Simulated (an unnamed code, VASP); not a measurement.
# WO3: VASP beside the unnamed code, part 2 of 2

Aim: how closely do two programs agree when they are given the same cell, functional and k mesh? The cell is taken from a series of runs on this material, whose earlier steps may have relaxed, scaled, displaced or heated it; both programs get it as it stands.

VASP 6.6.1 and the unnamed code.

So far: Set-up; VASP: relaxation of cell and atoms, PBEsol.

## 3. The unnamed code: relaxation of cell and atoms, PBEsol

Level of this step: the unnamed code beside VASP: Kohn-Sham DFT, plane waves, PBEsol (unnamed code).

The unnamed code runs on its default PAW (the set named soft_2) files.

The same cell, functional, mesh and smearing now go to the unnamed code, which takes its cutoff from its data sets.

input.yaml

```yaml
crystal:
  lattice:
    - [3.8720861615, 0.0, 0.0]
    - [0.0, 7.48008578, 0.0]
    - [-0.0233556, 0.0, 3.8741869741]
  atoms:
    - { symbol: W, position: [0.05713494, 0.75, 0.94161968] }
    - { symbol: W, position: [0.94286506, 0.25, 0.05838032] }
    - { symbol: O, position: [0.48382201, 0.25, 0.01924991] }
    - { symbol: O, position: [0.51617799, 0.75, 0.98075009] }
    - { symbol: O, position: [0.0, 0.5, 0.0] }
    - { symbol: O, position: [0.0, 0.0, 0.0] }
    - { symbol: O, position: [0.98195937, 0.25, 0.51689944] }
    - { symbol: O, position: [0.01804063, 0.75, 0.48310056] }
kpoints:
  mp_grid: { grid: [6, 4, 6] }
hamiltonian:
  xc: pbesol
scf:
  occupations: { method: gaussian, width: 0.02 }
output:
  forces: true
  stress: true
  eigenvalues: true
  write_density: true
  write_potential: true
  elf: true
  volumetric_format: npy
relax:
  adjacent_minimum: "off"
  f_tol: 0.005
  max_steps: 60
  cell: { stress_tol: 0.03 }
```

Command:

```sh
dft run input.yaml --threads 8 --pin off --max-ram 16384MiB --backend cpu --events-out ev --progress --plain --runs-dir out
```

Numbers of over 12 decimals in the logs are rounded to 6 here.

Log:

```text
Engine: dft, x86_64-unknown-linux-gnu
Pseudopotentials: kind: paw
Pseudopotential: W, paw, valence charge 14, recommended cutoff 420 eV (normal), W.paw
Pseudopotential: O, paw, valence charge 6, recommended cutoff 420 eV (normal), O.paw
Functional definition: PBEsol
  exchange = pbesol_x
  correlation = pbesol_c
Crystal: 8 atoms, lattice volume = 112.210 Å³
Basis set: ecut = 420 eV, 2201 PW (Γ), exchange–correlation on 54×100×54 points (8 copies of the dense FFT grid, shifted against one another)
Bands: 40, of which v1, the nominal top of the filled ones, is band 32 counted from 1 (31 counted from 0)
Symmetry: 4 space group operations
Space group: P21/m (ITA 11), of the structure as read, at distance tolerance 4.8e-5 Å
k-points: 60 of 144
Non-local potential: W, projectors of the file, l = 0: 3, l = 1: 2, l = 2: 2, l = 3: 1
Non-local potential: O, projectors of the file, l = 0: 2, l = 1: 2, l = 2: 1
PAW form: soft (Blöchl's): semilocal exchange-correlation on the pseudo side does not see the compensation charge
PAW frozen core: W, regenerated for the run's functional, and the local potential with it (the file was generated under x = pbe(κ = 0.804, μ = 0.219515), c = pbe(β = 0.066725))
PAW frozen core: O, regenerated for the run's functional, and the local potential with it (the file was generated under x = pbe(κ = 0.804, μ = 0.219515), c = pbe(β = 0.066725))
PAW one-centre angular grid: W, 590 points (default); XC on 64 Gauss nodes
PAW one-centre angular grid: O, 110 points (default); XC on 64 Gauss nodes
Initial density: superposition of atomic densities (neutral atoms: chi_scale 0, normalization atom), corrected by the library's trained network
Initial wavefunctions: pseudopotential atomic-orbital guess
Functional: x = pbesol(κ = 0.804, μ = 0.123457), c = pbesol(β = 0.046)
SCF iter   1: F=—  HF=-23880.525626 eV  |F-HF|=—  |Δ(HF+E_count)|=         —  Δρ=1.81e-2  dr2=3.33e-1  ethr=1.77e-3  ⟨swp⟩=6.3  Hψ=9706  notcnv=0
preconditioner: auto → Resta (q_TF=auto, 2.485 Å⁻¹)  ε∞=5.6  [insulator: Δε(μ)=1.078 eV  Ē_g=11.313 eV  σ=0.020 eV  W_gap=1.00  n_scr=36 (ndim 8)  ℏωp=24.3 eV  f_vac=0.200  D(μ)=0.00/eV (n_scr^D=0)  ε∞_Penn≈5.6]
SCF iter   2: F=—  HF=-23880.464934 eV  |F-HF|=—  |Δ(HF+E_count)|=   6.07e-2  Δρ=6.47e-3  dr2=4.22e-2  ethr=5.21e-4  ⟨swp⟩=2.0  Hψ=4293  notcnv=0  defer=123
SCF iter   3: F=—  HF=-23880.456815 eV  |F-HF|=—  |Δ(HF+E_count)|=   8.12e-3  Δρ=1.46e-3  dr2=1.13e-3  ethr=6.60e-5  ⟨swp⟩=2.0  Hψ=3718  notcnv=0  defer=123
SCF iter   4: F=—  HF=-23880.457250 eV  |F-HF|=—  |Δ(HF+E_count)|=   4.34e-4  Δρ=6.12e-4  dr2=3.42e-4  ethr=1.77e-6  ⟨swp⟩=2.0  Hψ=4529  notcnv=0  defer=123
SCF iter   5: F=—  HF=-23880.457200 eV  |F-HF|=—  |Δ(HF+E_count)|=   5.02e-5  Δρ=1.45e-4  dr2=2.10e-5  ethr=5.34e-7  ⟨swp⟩=2.0  Hψ=3582  notcnv=0  defer=123
SCF iter   6: F=—  HF=-23880.456732 eV  |F-HF|=—  |Δ(HF+E_count)|=   4.67e-4  Δρ=6.13e-5  dr2=5.71e-6  ethr=3.27e-8  ⟨swp⟩=2.0  Hψ=4044  notcnv=0  defer=123
SCF iter   7: F=—  HF=-23880.456731 eV  |F-HF|=—  |Δ(HF+E_count)|=   7.44e-7  Δρ=1.91e-5  dr2=6.11e-7  ethr=8.92e-9  ⟨swp⟩=2.1  Hψ=2603  notcnv=0  defer=123
SCF iter   8: F=-23880.456732 eV  HF=-23880.456732 eV  |F-HF|=2.55e-8  |Δ(HF+E_count)|=   3.18e-7  Δρ=4.60e-6  dr2=2.96e-8  ethr=1.56e-10  ⟨swp⟩=15.2  Hψ=17521  notcnv=0
SCF 1 converged in 8 iterations: F = -23880.456732 eV  dr2 = 2.96e-8
  greatest PAW one-centre occupation: 1.000 electrons in one spin orbital (limit 2), on the W atom at site 1 (counted from 0), in its partial waves of l = 0
relax step   1: F+E_penalty+E_count = -23880.45673170 eV  Δ(F+E_penalty+E_count) = +0.000e0 eV  max|allowed force component| = 1.011e-1 eV/Å  Δτ_max = 0.0000 Å  P = -1.581 GPa  Ω = 112.210 Å³  (8 SCF iters, dr2 threshold 1.00e-7 eV, accepted)
[...]
relax step   6: F+E_penalty+E_count = -23880.46072311 eV  Δ(F+E_penalty+E_count) = +3.527e-3 eV  max|allowed force component| = 3.744e-3 eV/Å  Δτ_max = 0.0000 Å  P = -0.057 GPa  Ω = 111.402 Å³  stress off target by 7.02e-2 GPa  SCF on the basis re-selected at this cell (its energy is not comparable with the rows above)  (7 SCF iters)
[...]
relax step   7: F+E_penalty+E_count = -23880.46087273 eV  Δ(F+E_penalty+E_count) = -1.496e-4 eV  max|allowed force component| = 5.326e-4 eV/Å  Δτ_max = 0.0010 Å  P = -0.002 GPa  Ω = 111.370 Å³  energy of the carried Pulay correction = +1.383e-4 eV  (6 SCF iters, dr2 threshold 1.23e-8 eV, accepted)
[...]
relax step   8: F+E_penalty+E_count = -23880.46075047 eV  Δ(F+E_penalty+E_count) = +1.223e-4 eV  max|allowed force component| = 4.977e-4 eV/Å  Δτ_max = 0.0000 Å  P = -0.003 GPa  Ω = 111.370 Å³  stress off target by 6.59e-3 GPa  SCF on the basis re-selected at this cell (its energy is not comparable with the rows above)  (7 SCF iters)
basis re-selected at this cell: Δ(F+E_penalty+E_count) = +1.223e-4 eV, ΔP = -0.001 GPa vs the last step (what re-selecting the basis moved, of the pressure what is left beyond the Pulay correction that the steps carried, after the strain that the cell walked since its last selection, with what the two solves' SCF thresholds leave and, on support functions, any second-order correction that the steps lacked; it is no m [...]
SCF converged after 7 iterations
Free energy (F): -23880.460750 eV
Harris-Foulkes:  -23880.460750 eV  (|F-HF|=7.28e-12)
Internal energy: -23880.460750 eV  (E = F + TS)
E sigma→0 (E₀):  -23880.460750 eV
Fermi energy:    6.490977 eV
--- Per-component energies (eV) ---
  E_band       = -711.247255
  E_kinetic    = 1937.261160
  E_local      = -5464.473276  (includes V_loc(G=0)·N_el)
  E_nonlocal   = 290.754362
  E_hartree    = 2009.311067
  E_xc         = -960.011549
  E_vxc        = -1027.775099  (∫ρ·V_xc dr)
  E_paw        = -17784.301840  (= ΣΔE_a)
  E_vpaw       = -465.651340  (= ΣTr[D̂ρ^β])
  E_aug_tail   = 0.014796  (compensation charges beyond the density's cutoff)
  E_ewald      = -3909.670781
  E_core_change = 0.655312  (= ΣΔE_core)
  E_smearing   = -0.000000  (= −TS)
  E_closure    = 0.000000  (closes the sum)
  Σ components = -23880.460750   (vs F -23880.460750, Δ=0.00e0)
--- Forces (eV/Å), atoms counted from 1 ---
  atom   1  W      0.00021101     0.00000000    -0.00009569
  atom   2  W     -0.00021101    -0.00000000     0.00009569
  atom   3  O      0.00040670     0.00000000     0.00032805
  atom   4  O     -0.00040670    -0.00000000    -0.00032805
  atom   5  O     -0.00000000     0.00000000     0.00000000
  atom   6  O      0.00000000     0.00000000     0.00000000
  atom   7  O     -0.00028042    -0.00000000    -0.00049770
  atom   8  O      0.00028042     0.00000000     0.00049770
  max |Σ_I F_I| component: 5.42e-20 eV/Å
--- Stress (GPa, compression-positive) ---
       -0.003201       0.000000      -0.000678
        0.000000       0.000264       0.000000
       -0.000678       0.000000      -0.006455
  P = ⅓ Tr σ = -0.0031 GPa (-0.031 kbar)
--- Band table (eV; the first three rows and the last of 60) ---
  k-point 0: bands = [... 28 lower, 4.4438, 4.4494, 4.7249, 4.7816, 7.1654, 7.2791, 8.0722, 8.2078, ... 4 higher]
  k-point 1: bands = [... 28 lower, 4.4461, 4.5585, 4.7020, 4.7493, 7.2235, 8.0173, 8.4234, 8.5444, ... 4 higher]
  k-point 2: bands = [... 28 lower, 4.4556, 4.4556, 4.7482, 5.4871, 7.2347, 9.3210, 9.5169, 9.6204, ... 4 higher]
  k-point 59: bands = [... 28 lower, 5.2977, 5.2977, 5.6349, 5.6349, 10.5019, 10.5019, 10.5948, 10.5948, ... 4 higher]
--- Relaxed structure (6 steps of the walk, 5 accepted, 2 SCFs on fresh bases) ---
  F+E_penalty+E_count = -23880.46075047 eV   max|allowed force component| = 4.977e-4 eV/Å   (the final SCF, on the basis selected at the relaxed cell)
  cell:  # Å, volume = 111.3701 Å³
    - [3.863634, -4.63749105578317e-19, 0.00417708]
    - [-8.958692925315185e-19, 7.460438, 4.419266881233126e-18]
    - [-0.019125, 2.291683578954032e-18, 3.863722]
  atoms:
    - { symbol: W, position: [0.058600, 0.750000, 0.941371] }
    - { symbol: W, position: [0.941400, 0.250000, 0.058629] }
    - { symbol: O, position: [0.482307, 0.250000, 0.020704] }
    - { symbol: O, position: [0.517693, 0.750000, 0.979296] }
    - { symbol: O, position: [0, 0.500000, 0] }
    - { symbol: O, position: [0, 0, 0] }
    - { symbol: O, position: [0.979298, 0.250000, 0.517698] }
    - { symbol: O, position: [0.020702, 0.750000, 0.482302] }
```

The job ended after 19 s (8 threads of Intel Xeon at 2.70GHz, shared host; peak memory 0.7 GiB).

Reading the cycles: dr2 is the Hartree energy of the density residual (eV), the measure of convergence; HF is the Harris–Foulkes estimate of the energy, which meets the free energy F at convergence.

## 4. Comparison

Known differences besides the potentials themselves: the data sets hold 64 valence electrons in the unnamed code (on its default PAW (the set named soft_2) files) and 48 in VASP; the cutoff is 420 eV in the unnamed code and 600 eV in VASP; the unnamed code makes its cores anew for this functional, VASP keeps those of its PBE data sets; the unnamed code adds a Pulay correction to the stress that steers its cell, VASP none. Total energies have different zeros and are not compared.

Both answers:

```
                                         quantity  unnamed   VASP  difference
                                      volume (Å³)  111.37  111.71     -0.30 %
edge a after relaxation, in the typed setting (Å)   3.864   3.860     +0.09 %
edge b after relaxation, in the typed setting (Å)   7.460   7.496     -0.47 %
```

## 5. Results

```json
{
  "difference in edge b after relaxation, in the typed setting (relaxation of cell and atoms, PBEsol)": "-0.47 %"
}
```

The difference in edge b after relaxation, in the typed setting is -0.47 % (relaxation of cell and atoms, PBEsol), within the 1.2 % picked in this series as the mark of a large difference, as far as the stopping tolerances let one tell. The data sets hold unlike numbers of valence electrons (64 in the unnamed code and 48 in VASP), so part of the differences may come from the potentials. 2 further pairs of this series are not shown here. How closely two codes agree says nothing of how well the functional describes the real material.

[Lines on the potential files, build, host, timing and source positions are cut from VASP's logs without a mark.]

[Logs are printed without paths, hosts, clocks, repeated set-up lines and the standing remarks that a program may print on its own settings, such as how far it seeks lower states.]

[Hosts, paths, dates, database ids (printed as entryN), source tags and the programs' standing remarks are cut or masked in the printed files.]

[VASP runs that did not converge can be left out without a line of their own.]
